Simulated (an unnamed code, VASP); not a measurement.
# Cross-check of ZrSe2 between VASP and the unnamed code

Aim: how closely do two programs agree when they are given the same cell, functional and k mesh?

Method: plane waves, with VASP 6.6.1 beside it; band structure at LDA, band structure at PBEsol and dielectric response at PBE, in the unnamed code.

## 1. The structure

The structure is trigonal, space group P-3m1 (No. 164). The conventional cell has a = 3.811 Å, b = 3.811 Å, c = 6.400 Å, α = 90.00°, β = 90.00°, γ = 120.00°. Nearest to Zr lie 6 Se at 2.70 Å. Nearest to Se lie 3 Zr at 2.70 Å. Farther neighbours and most contacts between anions are not listed.

Structure file:

```xyz
3
Lattice="3.8112 0.0000 0.0000 -1.9056 3.3006 0.0000 0.0000 0.0000 6.3999" Properties=species:S:1:pos:R:3 pbc="T T T"
Zr    0.0000    0.0000    0.0000
Se    1.9056    1.1002    4.8376
Se    0.0000    2.2004    1.5623
```

## 2. VASP: band structure, LDA

Levels along a path test the potential and the projectors away from the mesh points.

Lines of VASP's logs that name or quote its potential files are left out.

Input file INCAR:

```
SYSTEM = ZrSe2
PREC = Accurate
ENCUT = 400
EDIFF = 1E-06
NELM = 100
ISMEAR = 0
SIGMA = 0.02
LREAL = .FALSE.
ALGO = Normal
GGA = CA
NBANDS = 25
LORBIT = 11
LWAVE = .FALSE.
LCHARG = .FALSE.
KPAR = 4
```

Input file POSCAR:

```
ZrSe2
1.0
    3.8111525102      0.0000000000      0.0000000000
   -1.9055762551      3.3005548915      0.0000000000
    0.0000000000      0.0000000000      6.3999068900
Zr Se
1 2
Direct
    0.0000000000      0.0000000000      0.0000000000
    0.6666666700      0.3333333300      0.7558824100
    0.3333333300      0.6666666700      0.2441175900
```

Input file KPOINTS:

```
Automatic mesh
0
Gamma
4 4 2
0 0 0
```

Input file KPOINTS_OPT:

```
Line mode
16
Line-mode
Reciprocal
  0.00000000   0.00000000   0.00000000 GAMMA
  0.50000000   0.00000000   0.00000000 M

  0.50000000   0.00000000   0.00000000 M
  0.33333333   0.33333333   0.00000000 K

  0.33333333   0.33333333   0.00000000 K
  0.00000000   0.00000000   0.00000000 GAMMA

  0.00000000   0.00000000   0.00000000 GAMMA
  0.00000000   0.00000000   0.50000000 A

  0.00000000   0.00000000   0.50000000 A
  0.50000000   0.00000000   0.50000000 L

  0.50000000   0.00000000   0.50000000 L
  0.33333333   0.33333333   0.50000000 H

  0.33333333   0.33333333   0.50000000 H
  0.00000000   0.00000000   0.50000000 A

  0.50000000   0.00000000   0.50000000 L
  0.50000000   0.00000000   0.00000000 M

  0.33333333   0.33333333   0.00000000 K
  0.33333333   0.33333333   0.50000000 H
```

PAW data sets: Zr_sv and Se (PBE family, release 64).

Started as:

```sh
$ mpirun -np 4 vasp_std
```

Numbers of over 12 decimals in the logs are rounded to 6 here.

Output:

```text
[banner, memory and clock lines left out]
running    4 mpi-ranks, on    1 nodes
 distrk:  each k-point on    1 cores,    4 groups
 distr:  one band on    1 cores,    1 groups

 POSCAR found type information on POSCAR ZrSe
 POSCAR found :  2 types and       3 ions
|                                                                             |
|               ----> ADVICE to this user running VASP <----                  |
|                                                                             |
|     You enforced a specific xc type in the INCAR file but a different       |
|     [... a line on the potential file left out ...]
|     I HOPE YOU KNOW WHAT YOU ARE DOING!                                     |
|                                                                             |

 LDA part: xc-table for (Slater(with rela. corr.)+CA(PZ))
 , standard interpolation
 POSCAR, INCAR and KPOINTS ok, starting setup
 FFT: planning ... GRIDC
 FFT: planning ... GRID_SOFT
 FFT: planning ... GRID
 WAVECAR not read
 entering main loop
       N       E                     dE             d eps       ncg     rms          rms(c)
DAV:   1     0.138728694335E+03    0.13873E+03   -0.97000E+03   400   0.713E+02
DAV:   2    -0.153190559065E+02   -0.15405E+03   -0.14904E+03   497   0.202E+02
DAV:   3    -0.231261221898E+02   -0.78071E+01   -0.77207E+01   598   0.406E+01
DAV:   4    -0.233834786260E+02   -0.25736E+00   -0.25698E+00   552   0.597E+00
DAV:   5    -0.233870328325E+02   -0.35542E-02   -0.35541E-02   555   0.684E-01    0.134E+01
DAV:   6    -0.216160283228E+02    0.17710E+01   -0.38243E+00   437   0.946E+00    0.532E+00
DAV:   7    -0.215201121802E+02    0.95916E-01   -0.30693E-01   465   0.274E+00    0.256E+00
DAV:   8    -0.215042677148E+02    0.15844E-01   -0.58172E-02   497   0.118E+00    0.404E-01
DAV:   9    -0.215034856164E+02    0.78210E-03   -0.64407E-03   466   0.452E-01    0.203E-01
DAV:  10    -0.215034637283E+02    0.21888E-04   -0.60428E-04   503   0.132E-01    0.699E-02
DAV:  11    -0.215034537739E+02    0.99543E-05   -0.24386E-05   491   0.252E-02    0.227E-02
DAV:  12    -0.215034554192E+02   -0.16452E-05   -0.63739E-06   508   0.120E-02    0.506E-03
DAV:  13    -0.215034555271E+02   -0.10790E-06   -0.24063E-07   310   0.258E-03
   1 F= -.21503456E+02 E0= -.21503456E+02  d E =-.306693E-23
 Start KPOINTS_OPT (optional k-point list driver)
k-point batch [1-8\144]
       N       E                     dE             ncg
DAV:   1    -0.682781086318E+03   -0.16062E+04      400
DAV:   2    -0.193041940521E+04   -0.12476E+04      536
DAV:   3    -0.199521113270E+04   -0.64792E+02      652
DAV:   4    -0.199607799997E+04   -0.86687E+00      520
DAV:   5    -0.199608568642E+04   -0.76864E-02      574
DAV:   6    -0.199608583529E+04   -0.14887E-03      559
DAV:   7    -0.199608584202E+04   -0.67270E-05      480
DAV:   8    -0.199608584246E+04   -0.44399E-06      374
[...]
k-point batch [137-144\144]
       N       E                     dE             ncg
DAV:   1    -0.947878648440E+03   -0.71277E+04      416
DAV:   2    -0.201051727129E+04   -0.10626E+04      494
DAV:   3    -0.206669788785E+04   -0.56181E+02      660
DAV:   4    -0.206795721901E+04   -0.12593E+01      455
DAV:   5    -0.206797393658E+04   -0.16718E-01      547
DAV:   6    -0.206797401568E+04   -0.79098E-04      485
DAV:   7    -0.206797401660E+04   -0.92285E-06      417
```

From OUTCAR (step 2):

```text
ion  position               nearest neighbor table
   1  0.000  0.000  0.000-   2 2.70   3 2.70   3 2.70   2 2.70   2 2.70   3 2.70
   2  0.667  0.333  0.756-   1 2.70   1 2.70   1 2.70
   3  0.333  0.667  0.244-   1 2.70   1 2.70   1 2.70

  LATTYP: Found a hexagonal cell.
 ALAT       =     3.8111525102
 C/A-ratio  =     1.6792576190

 Subroutine GETGRP returns: Found 12 space group operations
 (whereof 12 operations were pure point group operations)

The static configuration has the point symmetry D_3d.

 Found      8 irreducible k-points:

   k-points           NKPTS =      8   k-points in BZ     NKDIM =      8   number of bands    NBANDS=     25

   dimension x,y,z NGX =    28 NGY =   28 NGZ =   42
   dimension x,y,z NGXF=    56 NGYF=   56 NGZF=   84

   ENCUT  =  400.0 eV  29.40 Ry    5.42 a.u.   6.22  6.22 10.44*2*pi/ulx,y,z

   NELECT =      24.0000    total number of electrons

 k-points in reciprocal lattice and weights: Automatic mesh
   0.00000000  0.00000000  0.00000000       0.031
   0.25000000 -0.00000000  0.00000000       0.188
   0.50000000 -0.00000000  0.00000000       0.094
   0.25000000  0.25000000  0.00000000       0.188
   0.00000000  0.00000000  0.50000000       0.031
   0.25000000 -0.00000000  0.50000000       0.188
   0.50000000 -0.00000000  0.50000000       0.094
   0.25000000  0.25000000  0.50000000       0.188

 average (electrostatic) potential at core
       1 -80.4586       2 -53.5843       3 -53.5843

 E-fermi :   3.7155

 k-point     1 :       0.0000    0.0000    0.0000
  band No.  band energies     occupation
    ...
      8       0.9476      2.00000
      9       0.9476      2.00000
     10       3.4541      2.00000
     11       3.5785      2.00000
     12       3.5785      2.00000
     13       4.5375      0.00000
     14       4.5375      0.00000
     15       5.0172      0.00000
     16       7.9027      0.00000
     17       7.9027      0.00000
    ...

 k-point     2 :       0.2500   -0.0000    0.0000
  band No.  band energies     occupation
    ...
      8       0.4148      2.00000
      9       0.9091      2.00000
     10       1.1645      2.00000
     11       2.5288      2.00000
     12       2.9810      2.00000
     13       4.3546      0.00000
     14       5.6089      0.00000
     15       5.7526      0.00000
     16       7.6313      0.00000
     17       7.9791      0.00000
    ...

 k-point     3 :       0.5000   -0.0000    0.0000
  band No.  band energies     occupation
    ...
      8       0.6501      2.00000
      9       0.9662      2.00000
     10       1.1257      2.00000
     11       1.5925      2.00000
     12       2.3409      2.00000
     13       4.0619      0.00000
     14       5.9745      0.00000
     15       6.3060      0.00000
     16       8.3033      0.00000
     17       8.5066      0.00000
    ...

  Total       -1.8317222     -1.8317222     -1.6396385     -0.0000000      0.0000000     -0.0000000
  in kB      -36.4546773    -36.4546773    -32.6318545     -0.0000000      0.0000000     -0.0000000
  external PRESSURE =     -35.1804031 kB  Pullay stress =       0.0000000 kB

  energy-cutoff  :      400.00
  volume of cell :       80.50
      direct lattice vectors                 reciprocal lattice vectors
     3.811152510  0.000000000  0.000000000     0.262387820  0.151489679  0.000000000
    -1.905576255  3.300554892  0.000000000     0.000000000  0.302979357  0.000000000
     0.000000000  0.000000000  6.399906890     0.000000000  0.000000000  0.156252273

 POSITION                                       TOTAL-FORCE (eV/Angst)
 -----------------------------------------------------------------------------------
      0.00000      0.00000      0.00000         0.000000      0.000000      0.000000
      1.90558      1.10018      4.83758         0.000000      0.000000      0.259658
     -0.00000      2.20037      1.56233        -0.000000     -0.000000     -0.259658
 -----------------------------------------------------------------------------------
    total drift:                                0.000000      0.000000      0.000000

  FREE ENERGIE OF THE ION-ELECTRON SYSTEM (eV)
  ---------------------------------------------------
  free  energy   TOTEN  =       -21.5034555271 eV

  energy  without entropy=      -21.5034555271  energy(sigma->0) =      -21.50345553

 total charge
# of ion       s       p       d       tot
------------------------------------------
    1        2.168   6.002   1.457   9.627
    2        1.464   2.390   0.026   3.880
    3        1.464   2.390   0.026   3.880
--------------------------------------------------
tot          5.096  10.782   1.509  17.387

[... 3 further parts left out ...]
```

Spin-orbit coupling is off here; it would split degenerate levels. At this level the cell is under a tension of 3.5 GPa, so at these settings it is away from equilibrium.

## 3. The unnamed code: band structure, LDA

The unnamed code runs on its default PAW (the set named soft_2) files.

The same cell, functional (in two slightly different forms), mesh and smearing now go to the unnamed code, which takes its cutoff from its data sets.

Input file input.yaml:

```yaml
crystal:
  lattice:
    - [3.8111525102, 0.0, 0.0]
    - [-1.9055762551, 3.3005548915, 0.0]
    - [0.0, 0.0, 6.39990689]
  atoms:
    - { symbol: Zr, position: [0.0, 0.0, 0.0] }
    - { symbol: Se, position: [0.66666667, 0.33333333, 0.75588241] }
    - { symbol: Se, position: [0.33333333, 0.66666667, 0.24411759] }
hamiltonian:
  xc: lda
  pseudopotentials: { kind: paw }
kpoints:
  mp_grid: { grid: [4, 4, 2] }
  band_path:
    path:
      - [0.0, 0.0, 0.0]
      - [0.13333, 0.0, 0.0]
      - [0.3, 0.0, 0.0]
      - [0.46667, 0.0, 0.0]
      - [0.46667, 0.06667, 0.0]
      - [0.41111, 0.17778, 0.0]
      - [0.35556, 0.28889, 0.0]
      - [0.28889, 0.28889, 0.0]
      - [0.17778, 0.17778, 0.0]
      - [0.06667, 0.06667, 0.0]
      - [0.0, 0.0, 0.03333]
      - [0.0, 0.0, 0.2]
      - [0.0, 0.0, 0.36667]
      - [0.0, 0.0, 0.5]
      - [0.16667, 0.0, 0.5]
      - [0.3, 0.0, 0.5]
      - [0.46667, 0.0, 0.5]
      - [0.5, 0.0, 0.5]
      - [0.46667, 0.06667, 0.5]
      - [0.41111, 0.17778, 0.5]
      - [0.35556, 0.28889, 0.5]
      - [0.28889, 0.28889, 0.5]
      - [0.17778, 0.17778, 0.5]
      - [0.06667, 0.06667, 0.5]
      - [0.5, 0.0, 0.46667]
      - [0.5, 0.0, 0.3]
      - [0.5, 0.0, 0.13333]
      - [0.33333, 0.33333, 0.0]
      - [0.33333, 0.33333, 0.16667]
      - [0.33333, 0.33333, 0.33333]
      - [0.33333, 0.33333, 0.5]
    npoints: 1
scf:
  occupations: { method: gaussian, width: 0.02 }
  n_extra_bands: 7
output:
  forces: true
  stress: true
  eigenvalues: true
  write_density: true
  write_potential: true
  elf: true
  volumetric_format: npy
```

Started as:

```sh
$ dft run input.yaml --threads 2 --pin off --max-ram 4608MiB --backend cpu --events-out ev --progress --plain --runs-dir out
```

Output:

```text
scf.n_extra_bands = 7 over 22 filled bands (N_el = 44.0): the run solves 29 bands
Engine: dft, x86_64-unknown-linux-gnu
Pseudopotentials: kind: paw
Pseudopotential: Zr, paw, valence charge 12, recommended cutoff 420 eV (normal), Zr.paw
Pseudopotential: Se, paw, valence charge 16, recommended cutoff 420 eV (normal), Se.paw
Functional definition: SPW92
  exchange = slater_x
  correlation = pw_c
Crystal: 3 atoms, lattice volume = 80.504 Å³
Basis set: ecut = 420 eV, 1581 PW (Γ)
Bands: 29, of which v1, the nominal top of the filled ones, is band 22 counted from 1 (21 counted from 0)
Symmetry: 12 space group operations
Space group: P-3m1 (ITA 164), of the structure as read, at distance tolerance 4.3e-5 Å
k-points: 8 of 32
Non-local potential: Zr, projectors of the file, l = 0: 3, l = 1: 2, l = 2: 2, l = 3: 2
Non-local potential: Se, projectors of the file, l = 0: 2, l = 1: 2, l = 2: 3, l = 3: 1
PAW form: soft (Blöchl's): semilocal exchange-correlation on the pseudo side does not see the compensation charge
PAW frozen core: Zr, regenerated for the run's functional, and the local potential with it (the file was generated under x = pbe(κ = 0.804, μ = 0.219515), c = pbe(β = 0.066725))
PAW frozen core: Se, regenerated for the run's functional, and the local potential with it (the file was generated under x = pbe(κ = 0.804, μ = 0.219515), c = pbe(β = 0.066725))
PAW one-centre angular grid: Zr, 590 points (default); XC on 64 Gauss nodes
PAW one-centre angular grid: Se, 590 points (default); XC on 64 Gauss nodes
Initial density: superposition of atomic densities (neutral atoms: chi_scale 0, normalization atom), corrected by the library's trained network
Initial wavefunctions: pseudopotential atomic-orbital guess
Functional: x = slater, c = lda
SCF iter   1: F=—  HF=-14847.814013 eV  |F-HF|=—  |Δ(HF+E_count)|=         —  Δρ=5.01e-3  dr2=1.24e-2  ethr=1.77e-3  ⟨swp⟩=6.1  Hψ=910  notcnv=0
preconditioner: auto → Resta (q_TF=auto, 2.467 Å⁻¹)  ε∞=4.5  [insulator: Δε(μ)=0.353 eV  Ē_g=8.846 eV  σ=0.020 eV  W_gap=1.00  n_scr=22 (ndim 8)  ℏωp=16.6 eV  f_vac=0.100  D(μ)=0.00/eV (n_scr^D=0)  ε∞_Penn≈4.5]
SCF iter   2: F=—  HF=-14847.811299 eV  |F-HF|=—  |Δ(HF+E_count)|=   2.71e-3  Δρ=2.39e-3  dr2=2.17e-3  ethr=2.81e-5  ⟨swp⟩=2.0  Hψ=350  notcnv=0  defer=12
SCF iter   3: F=—  HF=-14847.810965 eV  |F-HF|=—  |Δ(HF+E_count)|=   3.34e-4  Δρ=7.99e-4  dr2=5.45e-4  ethr=4.94e-6  ⟨swp⟩=2.0  Hψ=429  notcnv=0  defer=12
SCF iter   4: F=—  HF=-14847.810890 eV  |F-HF|=—  |Δ(HF+E_count)|=   7.55e-5  Δρ=2.29e-4  dr2=4.36e-5  ethr=1.24e-6  ⟨swp⟩=2.1  Hψ=292  notcnv=0  defer=12
SCF iter   5: F=—  HF=-14847.810899 eV  |F-HF|=—  |Δ(HF+E_count)|=   9.40e-6  Δρ=5.16e-5  dr2=3.53e-6  ethr=9.92e-8  ⟨swp⟩=2.0  Hψ=258  notcnv=0  defer=12
SCF iter   6: F=—  HF=-14847.810900 eV  |F-HF|=—  |Δ(HF+E_count)|=   1.02e-6  Δρ=1.73e-5  dr2=3.28e-7  ethr=8.03e-9  ⟨swp⟩=2.0  Hψ=385  notcnv=0  defer=12
SCF iter   7: F=-14847.810900 eV  HF=-14847.810900 eV  |F-HF|=1.21e-8  |Δ(HF+E_count)|=   1.28e-7  Δρ=3.01e-6  dr2=1.32e-8  ethr=2.27e-10  ⟨swp⟩=11.2  Hψ=1602  notcnv=0
SCF 1 converged in 7 iterations: F = -14847.810900 eV  dr2 = 1.32e-8
  greatest PAW one-centre occupation: 1.000 electrons in one spin orbital (limit 2), on the Se atom at site 2 (counted from 0), in its partial waves of l = 2
NSCF: frozen V_eff on 31 k-points
SCF converged after 7 iterations
Free energy (F): -14847.810900 eV
Harris-Foulkes:  -14847.810900 eV  (|F-HF|=1.21e-8)
Internal energy: -14847.810900 eV  (E = F + TS)
E sigma→0 (E₀):  -14847.810900 eV
Fermi energy:    7.991126 eV
--- Per-component energies (eV) ---
  E_band       = -936.280380
  E_kinetic    = 570.718738
  E_local      = -6116.848327  (includes V_loc(G=0)·N_el)
  E_nonlocal   = -1096.846124
  E_hartree    = 2874.611740
  E_xc         = -367.965379
  E_vxc        = -387.946904  (∫ρ·V_xc dr)
  E_paw        = -6501.807673  (= ΣΔE_a)
  E_vpaw       = 345.421894  (= ΣTr[D̂ρ^β])
  E_aug_tail   = -0.001197  (compensation charges beyond the density's cutoff)
  E_ewald      = -4214.477804
  E_core_change = 4.805125  (= ΣΔE_core)
  E_smearing   = -0.000000  (= −TS)
  E_closure    = -0.000000  (closes the sum)
  Σ components = -14847.810900   (vs F -14847.810900, Δ=0.00e0)
--- Forces (eV/Å), atoms counted from 1 ---
  atom   1  Zr    -0.00000000     0.00000000     0.00000000
  atom   2  Se     0.00000000     0.00000000     0.31865940
  atom   3  Se     0.00000000    -0.00000000    -0.31865940
  max |Σ_I F_I| component: 9.25e-18 eV/Å
--- Stress (GPa, compression-positive) ---
       -3.939089       0.000000       0.000000
        0.000000      -3.939089       0.000000
        0.000000       0.000000      -3.532895
  P = ⅓ Tr σ = -3.8037 GPa (-38.037 kbar)
--- Band table (eV; the first three rows and the last of 8) ---
  k-point 0: bands = [... 18 lower, 5.2243, 7.7174, 7.8403, 7.8403, 8.8143, 8.8143, 9.2882, 12.1633, ... 3 higher]
  k-point 1: bands = [... 18 lower, 5.2566, 5.8981, 7.7221, 7.7221, 8.7955, 8.7955, 9.6523, 12.4546, ... 3 higher]
  k-point 2: bands = [... 18 lower, 5.1778, 5.4394, 6.7977, 7.2430, 8.6257, 9.8785, 10.0228, 11.8936, ... 3 higher]
  k-point 7: bands = [... 18 lower, 5.2637, 5.4687, 5.8013, 6.3621, 9.3477, 9.6268, 10.3992, 11.8799, ... 3 higher]
```

The job ended after 0.9 s (2 threads of Intel Xeon 6975P-C (Granite Rapids), shared host; peak memory 0.36 GiB; 1.6 s of CPU time).

## 4. Side by side

Known differences besides the PAW data sets themselves: the two LDA forms differ slightly; the data sets hold 44 valence electrons in the unnamed code (default PAW (the set named soft_2) files) and 24 in VASP; the cutoff is 420 eV in the unnamed code and 400 eV in VASP; the unnamed code makes its cores anew for this functional, VASP keeps those of its PBE data sets. Total energies have different zeros and are not compared.

Compared:

```
                     quantity  unnamed  VASP  difference
               pressure (GPa)   -3.80  -3.52       -0.29
gap over the path points (eV)   0.302  0.289      +0.014
```

Forces (eV/Å; atoms numbered as in POSCAR):

```
atom       unnamed x, y, z          VASP x, y, z
 Zr1   0.000, 0.000, 0.000   0.000, 0.000, 0.000
 Se2   0.000, 0.000, 0.319   0.000, 0.000, 0.260
 Se3  0.000, 0.000, -0.319  0.000, 0.000, -0.260
```

Levels at points of the path, from each program's valence-band top (eV; 4 filled, then empty):

```
k (reciprocal lattice)                                 unnamed                                    VASP
     0.000 0.000 0.000    -2.62 -0.12 0.00 0.00 0.97 0.97 1.45    -2.63 -0.12 0.00 0.00 0.96 0.96 1.44
     0.133 0.000 0.000  -2.53 -1.24 -0.54 -0.11 1.02 1.54 1.74  -2.54 -1.24 -0.55 -0.11 1.01 1.53 1.73
     0.300 0.000 0.000  -3.02 -2.38 -1.16 -0.95 0.69 2.17 2.38  -3.03 -2.39 -1.17 -0.95 0.68 2.16 2.37
     0.467 0.000 0.000  -2.62 -2.44 -1.94 -1.23 0.50 2.40 2.73  -2.62 -2.45 -1.95 -1.24 0.49 2.39 2.72
     0.467 0.067 0.000  -2.58 -2.42 -1.91 -1.49 0.70 2.40 2.69  -2.59 -2.43 -1.92 -1.49 0.69 2.39 2.69
     0.411 0.178 0.000  -2.53 -2.35 -2.31 -1.73 1.33 2.41 2.52  -2.54 -2.35 -2.32 -1.74 1.32 2.40 2.52
     0.356 0.289 0.000  -3.28 -2.25 -2.25 -1.73 1.60 2.46 2.48  -3.29 -2.26 -2.25 -1.74 1.59 2.46 2.48
     0.289 0.289 0.000  -3.11 -2.34 -2.27 -1.65 1.60 2.40 2.48  -3.12 -2.35 -2.28 -1.65 1.59 2.39 2.48
     0.178 0.178 0.000  -3.16 -2.31 -1.86 -0.80 1.21 1.96 2.54  -3.17 -2.32 -1.87 -0.80 1.20 1.96 2.53
     0.067 0.067 0.000  -2.55 -0.97 -0.52 -0.09 1.17 1.31 1.71  -2.57 -0.97 -0.52 -0.09 1.16 1.31 1.70
```

The forces differ by 28 meV/Å r.m.s., which is 22.7 % of the r.m.s. force of 0.12 eV/Å (both taken over all components). Among the levels compared (up to four filled and three empty ones at each point), filled levels agree within 16 meV and empty ones within 15 meV.

## 5. What moves the difference

The difference is large enough to ask for its cause, so further runs change the set-up of one program at a time, as the table lists.

```
                                                           run  r.m.s. force difference (meV/Å)
                                                      as above                               28
cores kept as stored, as VASP does, whose cores stay as stored                               23
                      unnamed's larger PAW set (cutoff 580 eV)                               27
                   norm-conserving potentials (cutoff 1170 eV)                               26
```

Wall times of the further runs, in the table's order: the unnamed code 0.81 s, the unnamed code 1.6 s and the unnamed code 2.2 s, on 2 threads of Intel Xeon 6975P-C (Granite Rapids), shared host.

(Continued in part 2 of 2.)

[Lines on the potential files, build, host, timing and source positions are cut from VASP's logs without a mark.]

[Logs are printed without paths, hosts, clocks, repeated set-up lines and the standing remarks that a program may print on its own settings, such as how far it seeks lower states.]

[Hosts, paths, dates, database ids (printed as entryN), source tags and the programs' standing remarks are cut or masked in the printed files.]
